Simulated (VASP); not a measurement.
# B17BrN17 (a cell with a defect) in VASP: further runs

B17BrN17 (a cell with a defect) is run at these levels: PBE; tasks: single point.

Program: VASP 6.6.1. These are calculated values, not measurements. Logs are shortened: lines on timing, memory, paths and dates and some standing lists are left out, and cuts for length are marked.

### Step 1. The cell of the first run

The cell holds a defect, 35 atoms: a = 7.465 Å, b = 7.465 Å, c = 6.495 Å, α = 90.00°, β = 90.00°, γ = 120.00°.

### Step 2. Single point, PBE, collinear spin

The input, INCAR:

```
SYSTEM = B17BrN17
  ALGO = Normal
  EDIFF = 1E-7
  ENCUT = 520
  GGA = PE
  ISIF = 2
  ISMEAR = 0
  ISPIN = 2
  LASPH = .TRUE.
  LCHARG = .FALSE.
  LORBIT = 11
  LREAL = Auto
  LWAVE = .FALSE.
  MAGMOM = 0.02 0.14 0 0.01 0 0.01 0 0.01 0 0 0 0 0 0 0 0 0.01 0.04 0.05 0.05 0.04 0.04 0.01 0 0.41 0.01 0.03 0 0.01 0.02 0.39 0.01 0.03 0.01 0.19
  NBANDS = 98
  NELM = 150
  NUPDOWN = 3.0
  PREC = Accurate
  SIGMA = 0.01
```

The input, KPOINTS:

```
Automatic mesh
0
Gamma
  1 1 1
  0.25 0.25 0.25
```

The input, POSCAR:

```
B17BrN17
1.0
    7.4650312800      0.0000000000      0.0000000000
   -3.7325156400      6.4649067300      0.0000000000
    0.0000000000      0.0000000000      6.4954828800
B N Br
17 17 1
Direct
    0.1833916168      0.1767664454      0.1912782762
    0.1293771016      0.1478107918      0.8441398220
    0.1840043063      0.5105869721      0.2407772142
    0.1404246291      0.4867910902      0.7950503971
    0.1838800755      0.8440294772      0.2435591661
    0.1435324178      0.8231690197      0.7702679809
    0.5170999685      0.1765862527      0.2290215941
    0.4916210430      0.1481402533      0.7290842440
    0.5169212405      0.5117137510      0.2201923435
    0.5168698219      0.8435057535      0.2465240602
    0.4796644333      0.8206204276      0.7697596538
    0.8507407482      0.1768549819      0.2436126813
    0.8116356806      0.1524673024      0.7761886327
    0.8501264949      0.5106642746      0.2408640546
    0.8134991023      0.4881422194      0.7538914306
    0.8503215518      0.8441339725      0.2398544889
    0.8107517420      0.8205014204      0.7612085786
    0.0278849209      0.2657071683      0.8098465097
    0.2952022671      0.0650980919      0.2234078979
    0.0351880586      0.6013274490      0.7687709815
    0.2944887570      0.4018794175      0.2157598062
    0.0328838821      0.9324829558      0.7878911403
    0.2942776366      0.7331325853      0.2529413980
    0.6276781883      0.0664207240      0.2470756574
    0.3577022604      0.6073736307      0.8027434256
    0.6277291356      0.3997637696      0.2207054232
    0.3673638007      0.9337924695      0.7564097161
    0.6275468269      0.7331250073      0.2397752960
    0.7053089999      0.2650996801      0.7545196430
    0.9605948362      0.0661000971      0.2326876040
    0.7167630624      0.6055223011      0.7350473439
    0.9605819397      0.3996779674      0.2490354994
    0.7003876405      0.9314769952      0.7632368043
    0.9608561144      0.7330735044      0.2450860568
    0.3817187670      0.3174077771      0.6252363619
```

Potentials or basis: VASP PAW PBE potentials, release 64 (B, N, Br).

Command:

```sh
$ cat potpaw_PBE.64/B/POTCAR potpaw_PBE.64/N/POTCAR potpaw_PBE.64/Br/POTCAR > POTCAR
$ mpirun -np 1 vasp_std > vasp.out
```

OUTCAR:

```text
SYSTEM = B17BrN17
   EDIFF = 1E-7
   ENCUT = 520
   GGA = PE
   ISIF = 2
   ISMEAR = 0
   ISPIN = 2
   LASPH = .TRUE.
   LORBIT = 11
   LREAL = Auto
   NELM = 150
   NUPDOWN = 3.0
   PREC = Accurate

 ion  position               nearest neighbor table
   1  0.183  0.177  0.191-  19 1.46  21 1.46  30 1.47
   2  0.129  0.148  0.844-  18 1.44  22 1.44  35 2.19
   3  0.184  0.511  0.241-  21 1.43  23 1.44  32 1.45
   4  0.140  0.487  0.795-  25 1.41  20 1.43  18 1.43
   5  0.184  0.844  0.244-  23 1.43  19 1.44  34 1.44
   6  0.144  0.823  0.770-  22 1.43  20 1.43  27 1.45
[... 16 lines left out ...]
  23  0.294  0.733  0.253-   5 1.43  10 1.44   3 1.44
  24  0.628  0.066  0.247-   7 1.43  10 1.44  12 1.44
  25  0.358  0.607  0.803-  11 1.40   4 1.41
  26  0.628  0.400  0.221-   9 1.44  14 1.44   7 1.44
  27  0.367  0.934  0.756-   8 1.40   6 1.45  11 1.46
  28  0.628  0.733  0.240-  10 1.43   9 1.44  16 1.44
  29  0.705  0.265  0.755-   8 1.39  13 1.42  15 1.44
  30  0.961  0.066  0.233-  12 1.43  16 1.44   1 1.47
  31  0.717  0.606  0.735-  15 1.39  17 1.40
  32  0.961  0.400  0.249-  14 1.43  12 1.44   3 1.45
  33  0.700  0.931  0.763-  11 1.43  17 1.43  13 1.43
  34  0.961  0.733  0.245-  16 1.43  14 1.44   5 1.44
  35  0.382  0.317  0.625-   8 1.94   2 2.19

  LATTYP: Found a hexagonal cell.
 ALAT       =     7.4650312800
 C/A-ratio  =     0.8701213212

  Lattice vectors:

 A1 = (   7.4650312800,   0.0000000000,   0.0000000000)
 A2 = (  -3.7325156400,   6.4649067300,   0.0000000000)
 A3 = (   0.0000000000,   0.0000000000,   6.4954828800)

Analysis of symmetry for initial positions (statically):
=====================================================================
 Subroutine PRICEL returns:
 Original cell was already a primitive cell.

 Routine SETGRP: Setting up the symmetry group for a
 hexagonal supercell.

 Subroutine GETGRP returns: Found  1 space group operations
 (whereof  1 operations were pure point group operations)
 out of a pool of 24 trial point group operations.

The static configuration has the point symmetry C_1 .

Analysis of symmetry for dynamics (positions and initial velocities):
=====================================================================
 Subroutine PRICEL returns:
 Original cell was already a primitive cell.

 Routine SETGRP: Setting up the symmetry group for a
[... 202 lines left out ...]
 maximum number of plane-waves:      8452
   NGX = 27   NGY = 27   NGZ = 25

 number of electron     143.0000001 magnetization       3.0000007

 Free energy of the ion-electron system (eV)
  ---------------------------------------------------
  ext. energy  EPLUGINS =         0.00000000
  ---------------------------------------------------
  free energy    TOTEN  =      -289.82060262 eV

  energy without entropy =     -289.82060262  energy(sigma->0) =     -289.82060262

 E-fermi :   2.7167     XC(G=0): -10.3516

 val. band max:        4.8607313464   @ k =   0.5000   0.2500   0.2500
 cond. band min:       3.3937793388   @ k =   0.5000  -0.2500   0.2500
 fundamental gap:     -1.4669520075
 Fermi energy:         4.9378810817

 spin component 1

 k-point     1 :       0.2500    0.2500    0.2500
  band No.  band energies     occupation
      1     -14.9834      1.00000
      2     -14.5973      1.00000
      3     -14.4464      1.00000
      4     -14.2536      1.00000
      5     -13.9530      1.00000
      6     -13.8526      1.00000
[... 505 lines left out ...]
     82       9.1783      0.00000
     83       9.4696      0.00000
 Fermi energy:         2.7166705979

 spin component 2

 k-point     1 :       0.2500    0.2500    0.2500
  band No.  band energies     occupation
      1     -14.8620      1.00000
      2     -14.4870      1.00000
      3     -14.3715      1.00000
      4     -14.0791      1.00000
      5     -13.9241      1.00000
      6     -13.7422      1.00000
[... 505 lines left out ...]
     82       9.2947      0.00000
     83       9.6140      0.00000
 [bands above 83 left out]

------------------------ aborting loop because EDIFF is reached ----------------------------------------

  FORCE on cell =-STRESS in cart. coord.  units (eV):
  Direction    XX          YY          ZZ          XY          YZ          ZX
  --------------------------------------------------------------------------------------
  -------------------------------------------------------------------------------------
  Total       33.5604045     24.3962457     11.5364995     -1.2625471     -0.4228352      0.3341489
  in kB      171.5269762    124.6890290     58.9629627     -6.4528689     -2.1611076      1.7078324
  external PRESSURE =     118.3929893 kB  Pullay stress =       0.0000000 kB

 VOLUME and BASIS-vectors are now :
 -----------------------------------------------------------------------------
  energy-cutoff  :      520.00
  volume of cell :      313.48
      direct lattice vectors                 reciprocal lattice vectors
     7.465031280  0.000000000  0.000000000     0.133957912  0.077340636  0.000000000
    -3.732515640  6.464906730  0.000000000     0.000000000  0.154681273  0.000000000
     0.000000000  0.000000000  6.495482880     0.000000000  0.000000000  0.153953142

 POSITION                                       TOTAL-FORCE (eV/Angst)
 -----------------------------------------------------------------------------------
      0.70924      1.14278      1.24244        -0.132341      0.103722     -0.039912
      0.41410      0.95558      5.48310        -0.001642      0.067750      0.156103
     -0.53218      3.30090      1.56396        -0.180418      0.135711      0.043559
     -0.76868      3.14706      5.16424         0.193074     -0.105423      0.047561
     -1.77768      5.45657      1.58203        -0.159850      0.119340     -0.012002
     -2.00102      5.32171      5.00326         0.179491     -0.111399     -0.018781
[... 27 lines left out ...]
      4.43661      4.73925      1.59195         0.167945     -0.131722      0.003669
      1.66481      2.05201      4.06121         0.005044     -0.106880      0.115256
 -----------------------------------------------------------------------------------
    total drift:                                0.005796     -0.004535      0.004895

  FREE ENERGIE OF THE ION-ELECTRON SYSTEM (eV)
  ---------------------------------------------------
  free  energy   TOTEN  =      -289.8206026221 eV

  energy  without entropy=     -289.8206026221  energy(sigma->0) =     -289.82060262

 total charge

# of ion       s       p       d       tot
------------------------------------------
    1        0.725   1.410   0.000   2.135
    2        0.723   1.274   0.000   1.997
    3        0.756   1.454   0.000   2.210
    4        0.764   1.486   0.000   2.250
    5        0.757   1.457   0.000   2.214
    6        0.753   1.445   0.000   2.199
[... 27 lines left out ...]
   34        1.231   2.806   0.000   4.037
   35        1.645   3.186   0.087   4.918
--------------------------------------------------
tot         35.475  75.013   0.087 110.575

 magnetization (x)

# of ion       s       p       d       tot
------------------------------------------
    1        0.002   0.039   0.000   0.041
    2        0.074   0.209   0.000   0.282
    3        0.000   0.005   0.000   0.005
    4        0.001   0.013   0.000   0.014
    5       -0.000   0.005   0.000   0.005
    6        0.001   0.008   0.000   0.009
[... 27 lines left out ...]
   34        0.000   0.015   0.000   0.015
   35        0.023   0.270   0.016   0.309
--------------------------------------------------
tot          0.227   1.888   0.016   2.132
```

OSZICAR:

```text
N       E                     dE             d eps       ncg     rms          rms(c)
DAV:   1     0.719754968575E+03    0.71975E+03   -0.73163E+04  2352   0.137E+03
DAV:   2    -0.257516301631E+03   -0.97727E+03   -0.92941E+03  2926   0.320E+02
DAV:   3    -0.320867261173E+03   -0.63351E+02   -0.62697E+02  2856   0.828E+01
[... 12 lines left out ...]
DAV:  16    -0.289820598197E+03   -0.14402E-04   -0.12397E-05  2704   0.128E-02    0.931E-03
DAV:  17    -0.289820601780E+03   -0.35831E-05   -0.40254E-06  2656   0.736E-03    0.417E-03
DAV:  18    -0.289820602470E+03   -0.68928E-06   -0.10764E-06  2712   0.345E-03    0.218E-03
DAV:  19    -0.289820602581E+03   -0.11129E-06   -0.10264E-07  1856   0.144E-03    0.138E-03
DAV:  20    -0.289820602622E+03   -0.41266E-07   -0.92460E-08  1704   0.105E-03
   1 F= -.28982060E+03 E0= -.28982060E+03  d E =-.266492E-19  mag=     3.0000
```

stdout:

```text
POSCAR found type information on POSCAR B N Br
 POSCAR found :  3 types and      35 ions
 scaLAPACK will be used
 LDA part: xc-table for (Slater+PW92), standard interpolation
 POSCAR, INCAR and KPOINTS ok, starting setup
 FFT: planning ... GRIDC
 FFT: planning ... GRID_SOFT
 FFT: planning ... GRID
 WAVECAR not read
 entering main loop
```

Wall time 17 min (1 thread of Intel Xeon Platinum 8259CL at 2.50GHz (Skylake/Cascade Lake), shared host); peak memory 0.63 GiB.

What came out:

```yaml
Free_energy: -289.8206 eV
Pressure: 11.8 GPa
Largest_force: 0.283 eV/Å
Net_moment: 3.00 μB per cell
Site_moments: B +0.04, +0.28, +0.01, +0.00, -0.00, +0.02 (each value once); N +0.04, +0.05, +0.06, +0.01, +0.00, +0.52, +0.02, +0.50, +0.03 (each value once); Br +0.31 μB
Valence_electrons_inside_the_program's_atomic_spheres: B 2.13, 2.00, 2.21, 2.25, 2.20, 2.15, 2.23, 2.26 (each value once); N 4.06, 4.03, 4.04, 3.85, 4.07, 3.87, 4.05 (each value once); Br 4.92
```

Forces on the atoms (eV/Å):
```
B   -0.132  0.104 -0.040
B   -0.002  0.068  0.156
B   -0.180  0.136  0.044
B    0.193 -0.105  0.048
B   -0.160  0.119 -0.012
B    0.179 -0.111 -0.019
B   -0.183  0.106 -0.029
B    0.000 -0.015  0.011
B   -0.176  0.097  0.003
B   -0.208  0.106  0.017
B    0.163 -0.096  0.063
B   -0.166  0.077  0.001
B    0.281 -0.029  0.022
B   -0.185  0.107 -0.017
B    0.194  0.037  0.005
B   -0.188  0.123  0.023
B   -0.134 -0.082 -0.113
N   -0.187 -0.051 -0.110
N    0.144 -0.091  0.008
N   -0.211  0.077  0.088
N    0.196 -0.106 -0.027
N    0.031  0.022 -0.098
N    0.203 -0.136 -0.031
N    0.199 -0.107 -0.013
N   -0.156  0.088 -0.087
N    0.178 -0.074  0.010
N   -0.079  0.086 -0.012
N    0.195 -0.116  0.023
N   -0.209  0.061 -0.075
N    0.136 -0.115  0.008
N   -0.024  0.053  0.073
N    0.204 -0.082 -0.006
N   -0.089  0.089 -0.032
N    0.168 -0.132  0.004
Br   0.005 -0.107  0.115
```

Stress tensor (GPa, compression positive):
```
17.15 -0.65  0.17
-0.65 12.47 -0.22
 0.17 -0.22  5.90
```

Caveat: the k points lie up to 0.49 Å⁻¹ apart; the moment is held away from its start; the total moment is fixed, so each spin has its own Fermi level and the state may be an excited one.

[end of part 1 of 2]
